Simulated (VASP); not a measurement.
# SrCo2P2 (I4/mmm) in VASP: single point with PBE

Aim: the single point of SrCo2P2 with PBE.

Program: VASP 6.6.1. These are calculated values, not measurements. Logs are shortened: lines on timing, memory, paths and dates and some standing lists are left out, and cuts for length are marked.

## 1. The crystal as given

The structure is tetragonal, space group I4/mmm (No. 139). The conventional cell has a = 3.708 Å, b = 3.708 Å, c = 9.223 Å, α = 90.00°, β = 90.00°, γ = 90.00°. Sr (site symmetry 4/mmm) is surrounded by 8 P at 2.87 Å and 8 Co at 2.96 Å. Around Co (site symmetry -4m2) lie 4 P at 2.18 Å. P (site symmetry 4mm) is surrounded by 4 Co at 2.18 Å and 1 P at 2.32 Å.

## 2. Single point, PBE

INCAR

```
SYSTEM = SrCo2P2
ALGO = Fast
EDIFF = 1E-6
ENCUT = 520
GGA = PE
ISIF = 2
ISMEAR = 0
LASPH = .True.
LCHARG = .False.
LREAL = .False.
LWAVE = .False.
NBANDS = 27
NELM = 60
PREC = Accurate
SIGMA = 0.05
```

KPOINTS

```
k-points
0
Gamma
  12 12 12
  0 0 0
```

POSCAR

```
SrCo2P2
1.0
   -1.8542089344      1.8542089344      4.6114769786
    1.8542089344     -1.8542089344      4.6114769786
    1.8542089344      1.8542089344     -4.6114769786
Sr Co P
1 2 2
Direct
    0.0000000000      0.0000000000      0.0000000000
    0.7500000000      0.2500000000      0.5000000000
    0.2500000000      0.7500000000      0.5000000000
    0.3744171160      0.3744171160      0.0000000000
    0.6255828840      0.6255828840      0.0000000000
```

Potentials or basis: VASP PAW PBE potentials, release 64 (Sr_sv, Co, P).

Launch:

```sh
cat potpaw_PBE.64/Sr_sv/POTCAR potpaw_PBE.64/Co/POTCAR potpaw_PBE.64/P/POTCAR > POTCAR
mpirun -np 1 vasp_std > vasp.out
```

OUTCAR:

```text
SYSTEM = SrCo2P2
   EDIFF = 1E-6
   ENCUT = 520
   GGA = PE
   ISIF = 2
   ISMEAR = 0
   LASPH = .True.
   LREAL = .False.
   NELM = 60
   PREC = Accurate

 ion  position               nearest neighbor table
   1  0.000  0.000  0.000-   5 2.87   5 2.87   5 2.87   5 2.87   4 2.87   4 2.87   4 2.87   4 2.87
                             2 2.96   3 2.96   2 2.96   3 2.96   2 2.96   2 2.96   3 2.96   3 2.96
   2  0.750  0.250  0.500-   4 2.18   4 2.18   5 2.18   5 2.18   3 2.62   3 2.62   3 2.62   3 2.62
                             1 2.96   1 2.96   1 2.96   1 2.96
   3  0.250  0.750  0.500-   4 2.18   4 2.18   5 2.18   5 2.18   2 2.62   2 2.62   2 2.62   2 2.62
                             1 2.96   1 2.96   1 2.96   1 2.96
   4  0.374  0.374  0.000-   2 2.18   3 2.18   3 2.18   2 2.18   5 2.32   1 2.87   1 2.87   1 2.87
                             1 2.87   1 3.45
   5  0.626  0.626  0.000-   3 2.18   2 2.18   2 2.18   3 2.18   4 2.32   1 2.87   1 2.87   1 2.87
                             1 2.87   1 3.45

  LATTYP: Found a body centered tetragonal cell.
 ALAT       =     3.7084178688
 C/A-ratio  =     2.4870320130

  Lattice vectors:

 A1 = (  -1.8542089344,   1.8542089344,   4.6114769786)
 A2 = (   1.8542089344,  -1.8542089344,   4.6114769786)
 A3 = (   1.8542089344,   1.8542089344,  -4.6114769786)

Analysis of symmetry for initial positions (statically):
=====================================================================
 Subroutine PRICEL returns:
 Original cell was already a primitive cell.

 Routine SETGRP: Setting up the symmetry group for a
 body centered tetragonal supercell.

 Subroutine GETGRP returns: Found 16 space group operations
 (whereof 16 operations were pure point group operations)
 out of a pool of 16 trial point group operations.

The static configuration has the point symmetry D_4h.

Analysis of symmetry for dynamics (positions and initial velocities):
=====================================================================
 Subroutine PRICEL returns:
 Original cell was already a primitive cell.

 Routine SETGRP: Setting up the symmetry group for a
 body centered tetragonal supercell.

 Subroutine GETGRP returns: Found 16 space group operations
 (whereof 16 operations were pure point group operations)
 out of a pool of 16 trial point group operations.

The dynamic configuration has the point symmetry D_4h.

 Subroutine INISYM returns: Found 16 space group operations
 (whereof 16 operations are pure point group operations),
 and found     1 'primitive' translations

----------------------------------------------------------------------------------------

                                     Primitive cell

  volume of cell :      63.4187

  direct lattice vectors                    reciprocal lattice vectors
    -1.854208934  1.854208934  4.611476979     0.000000000  0.269656774  0.108425132
     1.854208934 -1.854208934  4.611476979     0.269656774  0.000000000  0.108425132
     1.854208934  1.854208934 -4.611476979     0.269656774  0.269656774  0.000000000

  length of vectors
     5.304894105  5.304894105  5.304894105     0.290638582  0.290638582  0.381352267

  position of ions in fractional coordinates (direct lattice)
     0.000000000  0.000000000  0.000000000
     0.750000000  0.250000000  0.500000000
     0.250000000  0.750000000  0.500000000
     0.374417116  0.374417116  0.000000000
     0.625582884  0.625582884  0.000000000

  ion indices of the primitive-cell ions
   primitive index   ion index
                 1           1
                 2           2
                 3           3
                 4           4
                 5           5

----------------------------------------------------------------------------------------

 KPOINTS: k-points

Automatic generation of k-mesh.
 Grid dimensions read from file:
 generate k-points for:   12   12   12

 Generating k-lattice:

  Cartesian coordinates                     Fractional coordinates (reciprocal lattice)
     0.000000000  0.022471398  0.009035428     0.083333333  0.000000000 -0.000000000
     0.022471398  0.000000000  0.009035428     0.000000000  0.083333333 -0.000000000
     0.022471398  0.022471398  0.000000000     0.000000000  0.000000000  0.083333333

  Length of vectors
     0.024219882  0.024219882  0.031779356

  Shift w.r.t. Gamma in fractional coordinates (k-lattice)
     0.000000000  0.000000000  0.000000000

 Subroutine IBZKPT returns following result:
 ===========================================

 Found    163 irreducible k-points:

 Following reciprocal coordinates:
            Coordinates               Weight
  0.000000  0.000000  0.000000      1.000000
  0.083333 -0.000000  0.000000      8.000000
  0.166667  0.000000 -0.000000      8.000000
  0.250000  0.000000 -0.000000      8.000000
  0.333333 -0.000000  0.000000      8.000000
  0.416667 -0.000000  0.000000      8.000000
[... 16 lines left out ...]
  0.500000  0.166667 -0.000000     16.000000
 -0.416667  0.166667  0.000000     16.000000
 [... further k-points ...]
   k-points           NKPTS =    163   k-points in BZ     NKDIM =    163   number of bands    NBANDS=     27
   number of dos      NEDOS =    301   number of ions     NIONS =      5
   total plane-waves  NPLWV =  64000
   dimension x,y,z NGX =    40 NGY =   40 NGZ =   40
   dimension x,y,z NGXF=    80 NGYF=   80 NGZF=   80
   ions per type =               1   2   2
   NGX,Y,Z   is equivalent  to a cutoff of  12.54, 12.54, 12.54 a.u.
   NGXF,Y,Z  is equivalent  to a cutoff of  25.07, 25.07, 25.07 a.u.
 SYSTEM =  SrCo2P2
   PREC   = accura    normal or accurate (medium, high low for compatibility)
   ISTART =      0    job   : 0-new  1-cont  2-samecut
   ICHARG =      2    charge: 1-file 2-atom 10-const
   ISPIN  =      1    spin polarized calculation?
   LNONCOLLINEAR =      F non collinear calculations
   LSORBIT =      F    spin-orbit coupling
   LASPH  =      T    aspherical Exc in radial PAW
   ENCUT  =  520.0 eV  38.22 Ry    6.18 a.u.   9.86  9.86  9.86*2*pi/ulx,y,z
   NELM   =     60;   NELMIN=  2; NELMDL= -5     # of ELM steps
   EDIFF  = 0.1E-05   stopping-criterion for ELM
   LREAL  =      F    real-space projection
   EDIFFG = 0.1E-04   stopping-criterion for IOM
   NSW    =      0    number of steps for IOM
   IBRION =     -1    ionic relax: 0-MD 1-quasi-New 2-CG
   NFREE  =      0    steps in history (QN), initial steepest desc. (CG)
   ISIF   =      2    stress and relaxation
   ISYM   =      2    0-nonsym 1-usesym 2-fastsym
   POTIM  = 0.5000    time-step for ionic-motion
   TEBEG  =    0.0;   TEEND  =   0.0 temperature during run
   PSTRESS=    0.0 pullay stress
   NELECT =      38.0000    total number of electrons
   NUPDOWN=      -1.0000    fix difference up-down
   EMIN   =  10.00;   EMAX   =-10.00  energy-range for DOS
   EFERMI =   0.00;   METHOD = LEGACY
   ISMEAR =     0;   SIGMA  =   0.05  broadening in eV -4-tet -1-fermi 0-gaus
   EFERMI_NEDOS =   21; number of points for ismear=-14 and -15
   IALGO  =     68    algorithm
   IMIX   =      4    mixing-type and parameters
     AMIX     =   0.40;   BMIX     =  1.00
     AMIX_MAG =   1.60;   BMIX_MAG =  1.00
  volume/ion in A,a.u.               =      12.68        85.59
  Fermi-wavevector in a.u.,A,eV,Ry     =   1.380163  2.608129 25.917039  1.904849
  Thomas-Fermi vector in A             =   2.505065
   LORBIT       =      0    0 simple, 1 ext, 2 COOP (PROOUT), +10 PAW based schemes
   GGA     = PE    functional components
   LHFCALC =     F    Hartree Fock is set to
   AEXX    =    0.0000 exact exchange contribution
   IVDW    =     0    specifies the selected vdW correction
   LEPSILON=     F    determine dielectric tensor
   LRPA    =     F    only Hartree local field effects (RPA)
 non-spin polarized calculation
 RMM-DIIS sequential band-by-band and
 Gauss-broadening in eV      SIGMA  =   0.05
  energy-cutoff  :      520.00
  volume of cell :       63.42
 maximum number of plane-waves:      1724
   NGX = 19   NGY = 19   NGZ = 19

 number of electron      38.0000007 magnetization

 Free energy of the ion-electron system (eV)
  ---------------------------------------------------
  ext. energy  EPLUGINS =         0.00000000
  ---------------------------------------------------
  free energy    TOTEN  =       -29.10824202 eV

  energy without entropy =      -29.10223065  energy(sigma->0) =      -29.10523634

 E-fermi :  10.0898     XC(G=0): -12.4185

 val. band max:       10.0854264971   @ k =  -0.1667   0.3333   0.0833
 cond. band min:      10.0906870860   @ k =   0.5000   0.5000  -0.0000
 fundamental gap:      0.0052605889
 Fermi energy:        10.0898196987

 k-point     1 :       0.0000    0.0000    0.0000
  band No.  band energies     occupation
      1     -23.8021      2.00000
      2      -6.3374      2.00000
      3      -6.0317      2.00000
      4      -6.0317      2.00000
      5      -4.0294      2.00000
      6      -0.0400      2.00000
[... 19 lines left out ...]
     26      15.6861      0.00000
     27      16.2874      0.00000

 k-point     2 :       0.0833   -0.0000    0.0000
  band No.  band energies     occupation
      1     -23.7987      2.00000
      2      -6.3371      2.00000
      3      -6.1528      2.00000
      4      -6.0237      2.00000
      5      -3.8584      2.00000
      6      -0.1037      2.00000
[... 19 lines left out ...]
     26      15.9677      0.00000
     27      16.3443      0.00000

 k-point     3 :       0.1667    0.0000   -0.0000
  band No.  band energies     occupation
      1     -23.7895      2.00000
      2      -6.4453      2.00000
      3      -6.3101      2.00000
      4      -6.0018      2.00000
      5      -3.4431      2.00000
      6      -0.2692      2.00000
[... 594 lines left out ...]
      1     -23.7409      2.00000
      2      -7.0659      2.00000
      3      -6.2208      2.00000
      4      -6.1000      2.00000
      5      -1.9520      2.00000
      6      -0.9147      2.00000
[... 19 lines left out ...]
     26      16.2314      0.00000
     27      17.2800      0.00000

 k-point    24 :      -0.4167    0.1667    0.0000
  band No.  band energies     occupation
      1     -23.7444      2.00000
      2      -7.0227      2.00000
      3      -6.2125      2.00000
      4      -6.1138      2.00000
      5      -2.1331      2.00000
      6      -0.7203      2.00000
[... 19 lines left out ...]
     26      16.3102      0.00000
     27      17.0370      0.00000

 [... further k-points ...]

------------------------ aborting loop because EDIFF is reached ----------------------------------------

  FORCE on cell =-STRESS in cart. coord.  units (eV):
  Direction    XX          YY          ZZ          XY          YZ          ZX
  --------------------------------------------------------------------------------------
  -------------------------------------------------------------------------------------
  Total       12.0817485     12.0817485     11.8872505      0.0000000      0.0000000      0.0000000
  in kB      305.2270357    305.2270357    300.3133376      0.0000000      0.0000000      0.0000000
  external PRESSURE =     303.5891363 kB  Pullay stress =       0.0000000 kB

 VOLUME and BASIS-vectors are now :
 -----------------------------------------------------------------------------
  energy-cutoff  :      520.00
  volume of cell :       63.42
      direct lattice vectors                 reciprocal lattice vectors
    -1.854208934  1.854208934  4.611476979     0.000000000  0.269656774  0.108425132
     1.854208934 -1.854208934  4.611476979     0.269656774  0.000000000  0.108425132
     1.854208934  1.854208934 -4.611476979     0.269656774  0.269656774  0.000000000

 POSITION                                       TOTAL-FORCE (eV/Angst)
 -----------------------------------------------------------------------------------
      0.00000      0.00000      0.00000         0.000000      0.000000      0.000000
      0.00000      1.85421      2.30574         0.000000      0.000000      0.000000
      1.85421      0.00000      2.30574         0.000000      0.000000      0.000000
      0.00000      0.00000      3.45323        -0.000000     -0.000000      0.005982
      0.00000      0.00000      5.76972        -0.000000     -0.000000     -0.005982
 -----------------------------------------------------------------------------------
    total drift:                                0.000000     -0.000000      0.000000

  FREE ENERGIE OF THE ION-ELECTRON SYSTEM (eV)
  ---------------------------------------------------
  free  energy   TOTEN  =       -29.1082420168 eV

  energy  without entropy=      -29.1022306533  energy(sigma->0) =      -29.10523634
```

Wall time 25 min (1 thread of AMD EPYC, shared host); peak memory 0.41 GiB.

Results:

```yaml
Free_energy: -29.1082 eV
Pressure: 30.4 GPa
Largest_force: 0.006 eV/Å
Band_gap_on_the_k_mesh: none (metal or under the smearing width)
```

Forces in eV/Å, atoms in the order of the input:
```
Sr   0.000  0.000  0.000
Co   0.000  0.000  0.000
Co   0.000  0.000  0.000
P    0.000  0.000  0.006
P    0.000  0.000 -0.006
```

Levels at points of the mesh, in eV from the Fermi level:
| k point | band 17 | band 18 | band 19 | band 20 | band 21 | band 22 |
| --- | --- | --- | --- | --- | --- | --- |
| (0.00, 0.00, 0.00) | -1.10 | -1.10 | -0.28 | -0.12 | 1.23 | 1.23 |
| (0.50, 0.00, 0.00) | -1.91 | -1.38 | -0.29 | 0.98 | 1.58 | 2.03 |
| (0.50, 0.50, 0.00) | -1.47 | -1.44 | -1.31 | 0.00 | 0.13 | 1.42 |
| (0.50, 0.50, 0.50) | -0.70 | -0.70 | -0.28 | 1.42 | 2.36 | 3.12 |

Caveat: the pressure on the cell as given is tens of GPa. Spin polarisation is off, so any magnetic state and its effect on volume and gap are missing.
